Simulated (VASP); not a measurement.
# Tl3C in VASP: relaxation of the atoms with PBEsol

Aim: the relaxation of the atoms of Tl3C with PBEsol.

Program: VASP 6.6.1. These are calculated values, not measurements. Logs are shortened: lines on timing, memory, paths and dates and some standing lists are left out, and cuts for length are marked.

## 1. The cell of the first run

The cell holds a slab with vacuum, 4 atoms: a = 3.335 Å, b = 3.335 Å, c = 24.446 Å, α = 90.00°, β = 90.00°, γ = 109.47°.

## 2. Relaxation of the atoms, PBEsol

The input, INCAR:

```
PREC = Accurate ; ENCUT = 520
EDIFF = 1E-7 ; ISMEAR = 0
SIGMA = 0.1 ; LREAL = F
LASPH = T ; NELM = 120
ALGO = Normal ; ISIF = 2
LWAVE = F ; LCHARG = F
LDIPOL = T ; IDIPOL = 3
DIPOL = 0.5 0.5 0.498 ; GGA = PS
IBRION = 2 ; NSW = 45
EDIFFG = -0.02 ; GGA_COMPAT = F
NELMIN = 4 ; NELMDL = -8
```

The input, KPOINTS:

```
Automatic mesh
0
Gamma
  9 9 1
```

The input, POSCAR:

```
Tl3C
1.0
    3.3348130646      0.0000000000      0.0000000000
   -1.1116043549      3.1440919093      0.0000000000
    0.0000000000      0.0000000000     24.4457269306
Tl C
3 1
Selective dynamics
Direct
    0.5000000000      0.5000000000      0.3477090301  F F F
    0.0000000000      0.0000000000      0.4590930553  F F F
    0.5000000000      0.5000000000      0.5704770805  F F F
    1.0000000000      1.0000000000      0.6154747197  F F T
```

Potentials or basis: VASP PAW PBE potentials, release 64 (Tl_d, C).

Command:

```console
$ cat potpaw_PBE.64/Tl_d/POTCAR potpaw_PBE.64/C/POTCAR > POTCAR
$ mpirun -np 1 vasp_std > vasp.out
```

OUTCAR:

```text
PREC = Accurate
   ENCUT = 520
   EDIFF = 1E-7
   ISMEAR = 0
   LREAL = F
   LASPH = T
   NELM = 120
   ISIF = 2
   GGA = PS
   IBRION = 2
   NSW = 45
   EDIFFG = -0.02
   NELMIN = 4
   NELMDL = -8

 ion  position               nearest neighbor table
   1  0.500  0.500  0.348-   2 3.33   2 3.33   2 3.85   2 3.85
   2  0.000  0.000  0.459-   3 3.33   3 3.33   1 3.33   1 3.33   3 3.85   3 3.85   1 3.85   1 3.85

   3  0.500  0.500  0.570-   4 2.22   4 2.22   4 2.94   4 2.94   2 3.33   2 3.33   2 3.85   2 3.85

   4  0.000  0.000  0.615-   3 2.22   3 2.22   3 2.94   3 2.94

  LATTYP: Found a base centered orthorhombic cell.
 ALAT       =     3.8507104411
 B/A-ratio  =     1.4142135624
 C/A-ratio  =     6.3483679972

  Lattice vectors:

 A1 = (   3.3348130646,   0.0000000000,   0.0000000000)
 A2 = (  -1.1116043549,   3.1440919093,   0.0000000000)
 A3 = (   0.0000000000,   0.0000000000,  24.4457269306)

Analysis of symmetry for initial positions (statically):
=====================================================================
 Subroutine PRICEL returns:
 Original cell was already a primitive cell.

 Routine SETGRP: Setting up the symmetry group for a
 base centered orthorhombic supercell.

 Subroutine GETGRP returns: Found  4 space group operations
 (whereof  4 operations were pure point group operations)
 out of a pool of  8 trial point group operations.

The static configuration has the point symmetry C_2v.

Analysis of symmetry for dynamics (positions and initial velocities):
=====================================================================
 Subroutine PRICEL returns:
 Original cell was already a primitive cell.

 Routine SETGRP: Setting up the symmetry group for a
 base centered orthorhombic supercell.

 Subroutine GETGRP returns: Found  4 space group operations
 (whereof  4 operations were pure point group operations)
 out of a pool of  8 trial point group operations.

The dynamic configuration has the point symmetry C_2v.

Analysis of constrained symmetry for selective dynamics:
=====================================================================
 Subroutine PRICEL returns:
 Original cell was already a primitive cell.

 Routine SETGRP: Setting up the symmetry group for a
 base centered orthorhombic supercell.

 Subroutine GETGRP returns: Found  4 space group operations
 (whereof  4 operations were pure point group operations)
 out of a pool of  8 trial point group operations.

The constrained configuration has the point symmetry C_2v.

 Subroutine INISYM returns: Found  4 space group operations
 (whereof  4 operations are pure point group operations),
 and found     1 'primitive' translations

----------------------------------------------------------------------------------------

                                     Primitive cell

  volume of cell :     256.3124

  direct lattice vectors                    reciprocal lattice vectors
     3.334813065  0.000000000  0.000000000     0.299866883  0.106018953  0.000000000
    -1.111604355  3.144091909  0.000000000     0.000000000  0.318056860  0.000000000
     0.000000000  0.000000000 24.445726931     0.000000000  0.000000000  0.040906945

  length of vectors
     3.334813065  3.334813065 24.445726931     0.318056860  0.318056860  0.040906945

  position of ions in fractional coordinates (direct lattice)
     0.500000000  0.500000000  0.347709030
     0.000000000  0.000000000  0.459093055
     0.500000000  0.500000000  0.570477080
     0.000000000  0.000000000  0.615474720

  ion indices of the primitive-cell ions
   primitive index   ion index
                 1           1
                 2           2
                 3           3
                 4           4

----------------------------------------------------------------------------------------

 KPOINTS: Automatic mesh

Automatic generation of k-mesh.
 Grid dimensions read from file:
 generate k-points for:    9    9    1

 Generating k-lattice:

  Cartesian coordinates                     Fractional coordinates (reciprocal lattice)
     0.033318543  0.011779884  0.000000000     0.111111111  0.000000000  0.000000000
     0.000000000  0.035339651  0.000000000     0.000000000  0.111111111  0.000000000
     0.000000000  0.000000000  0.040906945     0.000000000  0.000000000  1.000000000

  Length of vectors
     0.035339651  0.035339651  0.040906945

  Shift w.r.t. Gamma in fractional coordinates (k-lattice)
     0.000000000  0.000000000  0.000000000

 Subroutine IBZKPT returns following result:
 ===========================================

 Found     25 irreducible k-points:

 Following reciprocal coordinates:
            Coordinates               Weight
  0.000000  0.000000  0.000000      1.000000
  0.111111  0.000000  0.000000      4.000000
  0.222222  0.000000  0.000000      4.000000
  0.333333  0.000000  0.000000      4.000000
  0.444444  0.000000  0.000000      4.000000
  0.111111  0.111111  0.000000      2.000000
[... 16 lines left out ...]
 -0.333333  0.333333  0.000000      2.000000
  0.444444  0.444444  0.000000      2.000000
   k-points           NKPTS =     25   k-points in BZ     NKDIM =     25   number of bands    NBANDS=     25
   number of dos      NEDOS =    301   number of ions     NIONS =      4
   total plane-waves  NPLWV = 150528
   dimension x,y,z NGX =    28 NGY =   28 NGZ =  192
   dimension x,y,z NGXF=    56 NGYF=   56 NGZF=  384
   ions per type =               3   1
   NGX,Y,Z   is equivalent  to a cutoff of  13.96, 13.96, 13.06 a.u.
   NGXF,Y,Z  is equivalent  to a cutoff of  27.92, 27.92, 26.11 a.u.
 SYSTEM =  unknown system
   PREC   = accura    normal or accurate (medium, high low for compatibility)
   ISTART =      0    job   : 0-new  1-cont  2-samecut
   ICHARG =      2    charge: 1-file 2-atom 10-const
   ISPIN  =      1    spin polarized calculation?
   LNONCOLLINEAR =      F non collinear calculations
   LSORBIT =      F    spin-orbit coupling
   LASPH  =      T    aspherical Exc in radial PAW
   ENCUT  =  520.0 eV  38.22 Ry    6.18 a.u.   6.20  6.20 45.45*2*pi/ulx,y,z
   NELM   =    120;   NELMIN=  4; NELMDL= -8     # of ELM steps
   EDIFF  = 0.1E-06   stopping-criterion for ELM
   LREAL  =      F    real-space projection
   EDIFFG = -.2E-01   stopping-criterion for IOM
   NSW    =     45    number of steps for IOM
   IBRION =      2    ionic relax: 0-MD 1-quasi-New 2-CG
   NFREE  =      1    steps in history (QN), initial steepest desc. (CG)
   ISIF   =      2    stress and relaxation
   ISYM   =      2    0-nonsym 1-usesym 2-fastsym
   POTIM  = 0.5000    time-step for ionic-motion
   TEBEG  =    0.0;   TEEND  =   0.0 temperature during run
   PSTRESS=    0.0 pullay stress
   NELECT =      43.0000    total number of electrons
   NUPDOWN=      -1.0000    fix difference up-down
   EMIN   =  10.00;   EMAX   =-10.00  energy-range for DOS
   EFERMI =   0.00;   METHOD = LEGACY
   ISMEAR =     0;   SIGMA  =   0.10  broadening in eV -4-tet -1-fermi 0-gaus
   EFERMI_NEDOS =   21; number of points for ismear=-14 and -15
   IALGO  =     38    algorithm
   IMIX   =      4    mixing-type and parameters
     AMIX     =   0.40;   BMIX     =  1.00
     AMIX_MAG =   1.60;   BMIX_MAG =  1.00
  volume/ion in A,a.u.               =      64.08       432.42
  Fermi-wavevector in a.u.,A,eV,Ry     =   0.902903  1.706239 11.091929  0.815234
  Thomas-Fermi vector in A             =   2.026163
   LORBIT       =      0    0 simple, 1 ext, 2 COOP (PROOUT), +10 PAW based schemes
   GGA     = PS    functional components
   LHFCALC =     F    Hartree Fock is set to
   AEXX    =    0.0000 exact exchange contribution
   IVDW    =     0    specifies the selected vdW correction
   LEPSILON=     F    determine dielectric tensor
   LRPA    =     F    only Hartree local field effects (RPA)
 conjugate gradient relaxation of ions
 non-spin polarized calculation
 Gauss-broadening in eV      SIGMA  =   0.10
  energy-cutoff  :      520.00
  volume of cell :      256.31
 maximum number of plane-waves:      6931
 NGX is ok and might be reduce to    28
   NGX = 13   NGY = 13   NGZ = 91

 dipolmoment           0.000000      0.000000     -0.029352 electrons x Angstroem

--------------------------------------- Ionic step        1  -------------------------------------------

 number of electron      43.0000001 magnetization

 Free energy of the ion-electron system (eV)
  ---------------------------------------------------
  ext. energy  EPLUGINS =         0.00000000
  ---------------------------------------------------
  free energy    TOTEN  =       -11.89316456 eV

  energy without entropy =      -11.88117303  energy(sigma->0) =      -11.88716879

------------------------ aborting loop because EDIFF is reached ----------------------------------------

  FORCE on cell =-STRESS in cart. coord.  units (eV):
  Direction    XX          YY          ZZ          XY          YZ          ZX
  --------------------------------------------------------------------------------------
  -------------------------------------------------------------------------------------
  Total        0.0068217      0.4018754     -0.8681644      0.5586903      0.0000000      0.0000000
  in kB        0.0426413      2.5120731     -5.4267879      3.4923039      0.0000000      0.0000000
  external PRESSURE =      -0.9573578 kB  Pullay stress =       0.0000000 kB
[... 137 lines left out ...]
  energy  without entropy=      -12.0033648723  energy(sigma->0) =      -12.01171391

--------------------------------------- Ionic step        5  -------------------------------------------

 number of electron      43.0000001 magnetization

 dipolmoment           0.000000      0.000000      0.122199 electrons x Angstroem

 Free energy of the ion-electron system (eV)
  ---------------------------------------------------
  ext. energy  EPLUGINS =         0.00000000
  ---------------------------------------------------
  free energy    TOTEN  =       -12.02102167 eV

  energy without entropy =      -12.00442184  energy(sigma->0) =      -12.01272175

 E-fermi :  -0.7475     XC(G=0):  -4.3173

 val. band max:       -0.8078418617   @ k =   0.4444   0.1111   0.0000
 cond. band min:      -0.7443831252   @ k =   0.4444   0.3333   0.0000
 fundamental gap:      0.0634587365
 Fermi energy:        -0.7475007124

 k-point     1 :       0.0000    0.0000    0.0000
  band No.  band energies     occupation
      1     -14.5249      2.00000
      2     -12.6477      2.00000
      3     -12.6083      2.00000
      4     -12.5883      2.00000
      5     -12.5546      2.00000
      6     -12.4577      2.00000
[... 661 lines left out ...]
     24       0.6678      0.00000
     25       1.4569      0.00000

 [... further k-points ...]

------------------------ aborting loop because EDIFF is reached ----------------------------------------

 vacuum level on the upper side and lower side of the slab       (xc-potential included)         0.979        -1.123

  FORCE on cell =-STRESS in cart. coord.  units (eV):
  Direction    XX          YY          ZZ          XY          YZ          ZX
  --------------------------------------------------------------------------------------
  -------------------------------------------------------------------------------------
  Total        1.8887328      3.1111251      0.0848654      1.7287238      0.0000000      0.0000000
  in kB       11.8062351     19.4472580      0.5304832     10.8060383      0.0000000      0.0000000
  external PRESSURE =      10.5946588 kB  Pullay stress =       0.0000000 kB

 VOLUME and BASIS-vectors are now :
 -----------------------------------------------------------------------------
  energy-cutoff  :      520.00
  volume of cell :      256.31
      direct lattice vectors                 reciprocal lattice vectors
     3.334813065  0.000000000  0.000000000     0.299866883  0.106018953  0.000000000
    -1.111604355  3.144091909  0.000000000     0.000000000  0.318056860  0.000000000
     0.000000000  0.000000000 24.445726931     0.000000000  0.000000000  0.040906945
[... 10 lines left out ...]
  FREE ENERGIE OF THE ION-ELECTRON SYSTEM (eV)
  ---------------------------------------------------
  free  energy   TOTEN  =       -12.0210216664 eV

  energy  without entropy=      -12.0044218430  energy(sigma->0) =      -12.01272175

 reached required accuracy - stopping structural energy minimisation

 vacuum level on the upper side and lower side of the slab         4.988         2.823
```

Run time: 13 min. Hardware: 1 thread of Oxide Virtual Turin-like, shared host; peak memory 0.48 GiB.

What came out:

| Quantity | Value |
| --- | --- |
| Free energy | -12.0210 eV |
| Energy gained by relaxing | 32.0 meV/atom |
| Ionic steps | 5 |
| Band gap on the k mesh | zero (an odd number of electrons rules out a gap without spin polarisation) |

The path:
| step | energy change (eV) | largest force on free atoms (eV/Å) | pressure (GPa) |
| --- | --- | --- | --- |
| 1 | 0.0000 | 0.7505 | -0.10 |
| 2 | -0.0259 | 0.6793 | 0.03 |
| 3 | -0.0868 | 0.4373 | 0.41 |
| 4 | -0.1269 | 0.0651 | 1.15 |
| 5 | -0.1279 | 0.0029 | 1.06 |

Final structure:
```
Tl C
1.0
     3.33481    0.00000    0.00000
    -1.11160    3.14409    0.00000
     0.00000    0.00000   24.44573
Tl C
3 1
Direct
  0.50000 0.50000 0.34771
  0.00000 0.00000 0.45909
  0.50000 0.50000 0.57048
  0.00000 0.00000 0.60181
```

Levels at points of the mesh, in eV from the Fermi level:
| k point | band 17 | band 18 | band 19 | band 20 | band 21 | band 22 | band 23 | band 24 | band 25 |
| --- | --- | --- | --- | --- | --- | --- | --- | --- | --- |
| (0.00, 0.00, 0.00) | -9.32 | -7.23 | -3.72 | -0.79 | -0.55 | 0.47 | 2.03 | 3.11 | 4.02 |

Caveat: the PAW data sets were made with another functional, which shifts forces and pressure a little; spin-orbit coupling is left out, which moves the levels of the heavy elements.

The gap in the log of VASP goes by the Fermi energy; the results here count the filled bands.